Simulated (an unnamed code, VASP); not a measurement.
# GaAs: VASP beside the unnamed code, part 2 of 2

Aim: how closely do two programs agree when they are given the same cell, functional and k mesh? Of the first pair: The structure shown is the start of the unnamed-code relaxation below; VASP solves that cell, so the two are compared at the walk's first step.

VASP 6.6.1 and the unnamed code.

So far: Starting point; the unnamed code: relaxation, r2SCAN; VASP: single point, r2SCAN, start cell, pair 1.

### Step 3. VASP: single point, r2SCAN, start cell, pair 1 (continued)

Level of this step: r2SCAN; plane waves and PAW (Ga_d, As) (VASP).

Numbers of over 12 decimals in the logs are rounded to 6 here.

From OUTCAR (step 3):

```text
ion  position               nearest neighbor table
   1  0.001  0.001  0.999-   2 2.43   2 2.43   2 2.45   2 2.45
   2  0.749  0.749  0.751-   1 2.43   1 2.43   1 2.45   1 2.45

  LATTYP: Found a body centered orthorhombic cell.
 ALAT       =     3.9261906035
 B/A-ratio  =     1.0205886675
 C/A-ratio  =     1.4491069269

 Subroutine GETGRP returns: Found  4 space group operations
 (whereof  4 operations were pure point group operations)

The static configuration has the point symmetry C_2v.

 Found    621 irreducible k-points:

   k-points           NKPTS =    621   k-points in BZ     NKDIM =    621   number of bands    NBANDS=     15

   dimension x,y,z NGX =    28 NGY =   28 NGZ =   28
   dimension x,y,z NGXF=    56 NGYF=   56 NGZF=   56

   ENCUT  =  440.0 eV  32.34 Ry    5.69 a.u.   6.83  6.83  6.72*2*pi/ulx,y,z

   NELECT =      18.0000    total number of electrons

 k-points in reciprocal lattice and weights: Automatic mesh
   0.00000000  0.00000000  0.00000000       0.000
   0.06250000  0.00000000  0.00000000       0.001
   0.12500000  0.00000000  0.00000000       0.001
   0.18750000  0.00000000  0.00000000       0.001
   0.25000000  0.00000000  0.00000000       0.001
   0.31250000  0.00000000  0.00000000       0.001
   0.37500000  0.00000000  0.00000000       0.001
   0.43750000  0.00000000  0.00000000       0.001
   0.50000000  0.00000000  0.00000000       0.000
[...]
0.25000000  0.25000000  0.50000000       0.000
  -0.25000000  0.25000000  0.50000000       0.000

 average (electrostatic) potential at core
       1 -71.1771       2 -54.8370

 E-fermi :   4.3438

 k-point     1 :       0.0000    0.0000    0.0000
  band No.  band energies     occupation
    ...
      5     -11.3899      2.00000
      6      -9.5137      2.00000
      7       3.7035      2.00000
      8       3.7373      2.00000
      9       3.8592      2.00000
     10       4.8285      0.00000
     11       7.6694      0.00000
     12       7.8550      0.00000
     13       7.9310      0.00000
     14      12.0590      0.00000
    ...

 k-point     2 :       0.0625    0.0000    0.0000
  band No.  band energies     occupation
    ...
      5     -11.3900      2.00000
      6      -9.4651      2.00000
      7       2.9695      2.00000
      8       3.6488      2.00000
      9       3.7937      2.00000
     10       5.3846      0.00000
     11       7.7840      0.00000
     12       7.9332      0.00000
     13       8.0306      0.00000
     14      12.3187      0.00000
    ...

 k-point     3 :       0.1250    0.0000    0.0000
  band No.  band energies     occupation
    ...
      5     -11.3900      2.00000
      6      -9.3221      2.00000
      7       1.8055      2.00000
      8       3.4752      2.00000
      9       3.6231      2.00000
     10       5.8352      0.00000
     11       8.1493      0.00000
     12       8.2817      0.00000
     13       8.2863      0.00000
     14      12.9694      0.00000
    ...

  Total        0.4460656      0.4460656      0.1699725      0.4255709      0.0000000      0.0000000
  in kB       15.9688635     15.9688635      6.0849066     15.2351656      0.0000011      0.0000011
  external PRESSURE =      12.6742112 kB  Pullay stress =       0.0000000 kB

  energy-cutoff  :      440.00
  volume of cell :       44.75
      direct lattice vectors                 reciprocal lattice vectors
    -0.028579000  2.804816000  2.844735000    -0.176466747  0.176466747  0.175763296
     2.804816000 -0.028579000  2.844735000     0.176466747 -0.176466747  0.175763296
     2.776236000  2.776236000  0.000000000     0.180099963  0.180099963 -0.175763359

 POSITION                                       TOTAL-FORCE (eV/Angst)
 -----------------------------------------------------------------------------------
      2.77624      2.77624      0.00383         0.000000      0.000000      0.073841
      4.16435      4.16435      4.26327        -0.000000     -0.000000     -0.073841
 -----------------------------------------------------------------------------------
    total drift:                                0.000092      0.000092     -0.011575

  FREE ENERGIE OF THE ION-ELECTRON SYSTEM (eV)
  ---------------------------------------------------
  free  energy   TOTEN  =       -27.0471684723 eV

  energy  without entropy=      -27.0471684723  energy(sigma->0) =      -27.04716847

 total charge
# of ion       s       p       d       tot
------------------------------------------
    1        0.849   0.805  10.001  11.654
    2        1.203   1.647   0.033   2.883
--------------------------------------------------
tot          2.052   2.451  10.034  14.537

[... 3 further parts left out ...]
```

The run ends at a pressure of 1.27 GPa, with forces up to 0.074 eV/Å.

### Step 4. Side by side

Known differences besides the potentials themselves: VASP keeps PBE cores, the unnamed code makes them for the functional; the data sets hold 28 valence electrons in the unnamed code (on its PAW soft_1 files) and 18 in VASP; the cutoff is 500 eV in the unnamed code and 440 eV in VASP. Total energies have different zeros and are not compared.

Forces (eV/Å; atoms numbered as in POSCAR):

```csv
atom,"unnamed code x, y, z","VASP x, y, z"
Ga1,"0.000, 0.000, 0.078","0.000, 0.000, 0.074"
As2,"0.000, 0.000, -0.078","0.000, 0.000, -0.074"
```

The forces differ by 2.4 meV/Å r.m.s., which is 5.6 % of the r.m.s. force of 0.043 eV/Å (both taken over all components).

### Step 5. The unnamed code: relaxation, r2SCAN

This run makes the geometry at which the two programs are then compared. The cell compared in this pair holds 44.95 Å³, against 44.75 Å³ for the pair before.

The structure compared here is the end of the unnamed-code relaxation.

This is the run of step 2 again, met here at its other cell.

### Step 6. VASP: single point, r2SCAN, cell relaxed in part, pair 2

The same cell, functional, mesh and smearing now go to VASP, with its own data sets.

The input, INCAR:

```
SYSTEM = GaAs
PREC = Accurate
ENCUT = 550
EDIFF = 1E-06
NELM = 120
ISMEAR = 0
SIGMA = 0.02
LREAL = .FALSE.
ALGO = Normal
METAGGA = R2SCAN
LASPH = .TRUE.
NBANDS = 15
LORBIT = 11
LWAVE = .FALSE.
LCHARG = .FALSE.
ISIF = 2
GGA_COMPAT = .FALSE.
EFERMI = MIDGAP
LMIXTAU = .TRUE.
KPAR = 2
```

The input, POSCAR:

```
GaAs
1.0
   -0.0288526982      2.8050888487      2.8564187190
    2.8050888487     -0.0288526982      2.8564187190
    2.7762361505      2.7762361505      0.0000000000
Ga As
1 1
Direct
    0.0013666746      0.0013666746      0.9986333254
    0.7486333254      0.7486333254      0.7513666746
```

The input, KPOINTS:

```
Automatic mesh
0
Gamma
16 16 16
0 0 0
```

The projector-augmented-wave data sets are Ga_d and As (PBE family, release 64).

Command:

```bash
> mpirun -np 2 vasp_std
```

What it wrote:

```text
[banner, memory and clock lines left out]
running    2 mpi-ranks, on    1 nodes
[...]
[... a notice as in an earlier step ...]

 LDA part: xc-table for (None), standard interpolation
 POSCAR, INCAR and KPOINTS ok, starting setup
[...]
entering main loop
       N       E                     dE             d eps       ncg     rms          rms(c)
DAV:   1     0.665476651722E+02    0.66548E+02   -0.95727E+03 19070   0.176E+03
DAV:   2    -0.221394667443E+02   -0.88687E+02   -0.84707E+02 21017   0.336E+02
DAV:   3    -0.290192971368E+02   -0.68798E+01   -0.68516E+01 22788   0.732E+01
DAV:   4    -0.291259683243E+02   -0.10667E+00   -0.10665E+00 22328   0.101E+01
[...]
DAV:  17    -0.270491487579E+02   -0.26556E-05   -0.27904E-07 16182   0.592E-03    0.164E-03
DAV:  18    -0.270491532373E+02   -0.44794E-05   -0.16980E-06 19364   0.149E-02    0.548E-04
DAV:  19    -0.270491532664E+02   -0.29091E-07   -0.41672E-08 11254   0.209E-03
   1 F= -.27049153E+02 E0= -.27049153E+02  d E =0.000000E+00
```

Hardware: 2 MPI ranks of Intel Xeon Platinum 8559C (Emerald Rapids), shared host.

OUTCAR, selected parts (step 6):

```text
  Total        0.4047979      0.4047979      0.0439334      0.3642521      0.0000000      0.0000000
  in kB       14.4294462     14.4294462      1.5660538     12.9841478      0.0000000      0.0000000
  external PRESSURE =      10.1416487 kB  Pullay stress =       0.0000000 kB

 POSITION                                       TOTAL-FORCE (eV/Angst)
 -----------------------------------------------------------------------------------
      2.77624      2.77624      0.00781         0.000000      0.000000      0.001787
      4.16435      4.16435      4.27682         0.000000      0.000000     -0.001787
 -----------------------------------------------------------------------------------
    total drift:                                0.000053      0.000053      0.002365

  FREE ENERGIE OF THE ION-ELECTRON SYSTEM (eV)
  ---------------------------------------------------
  free  energy   TOTEN  =       -27.0491532664 eV

  energy  without entropy=      -27.0491532664  energy(sigma->0) =      -27.04915327

[... 1 part as in an earlier step ...]

[... 2 further parts left out ...]
[key lines of the parts left out:]
E-fermi :   4.3017
```

The run ends at a pressure of 1.01 GPa, with forces up to 0.0018 eV/Å.

### Step 7. Differences

What differs besides the data sets and the points named for the pairs above, as far as they apply: the data sets hold 28 valence electrons in the unnamed code (on its PAW soft_1 files) and 18 in VASP; the cutoff is 500 eV in the unnamed code and 550 eV in VASP; the unnamed code's pressure holds a Pulay correction, VASP's none. Total energies have different zeros and are not compared.

Compared:

```csv
quantity,unnamed code,VASP,difference
pressure (GPa),0.86,1.01,-0.15
gap on the k mesh (eV),0.921,0.898,+0.023
```

A gap on the mesh is an upper bound, since the band edges may lie between its points.

### Step 8. Summary of results

* r.m.s. force difference (single point, r2SCAN, start cell, pair 1): 2.4 meV/Å
* difference in gap on the k mesh (single point, r2SCAN, cell relaxed in part, pair 2): 0.023 eV

In words: The difference in gap on the k mesh is 0.023 eV (single point, r2SCAN, cell relaxed in part, pair 2), within the 0.08 eV picked in this series as the mark of a large difference. The data sets hold unlike numbers of valence electrons (28 in the unnamed code and 18 in VASP), so part of the differences may come from the potentials. Such differences can come from data sets, numerical settings and the points named under the comparisons, not from the functional's error against experiment.

[Lines on the potential files, build, host, timing and source positions are cut from VASP's logs without a mark.]

[Logs are printed without paths, hosts, clocks, repeated set-up lines and the standing remarks that a program may print on its own settings, such as how far it seeks lower states.]

[Hosts, paths, dates, database ids (printed as entryN), source tags and the programs' standing remarks are cut or masked in the printed files.]

[VASP runs that did not converge can be left out without a line of their own.]
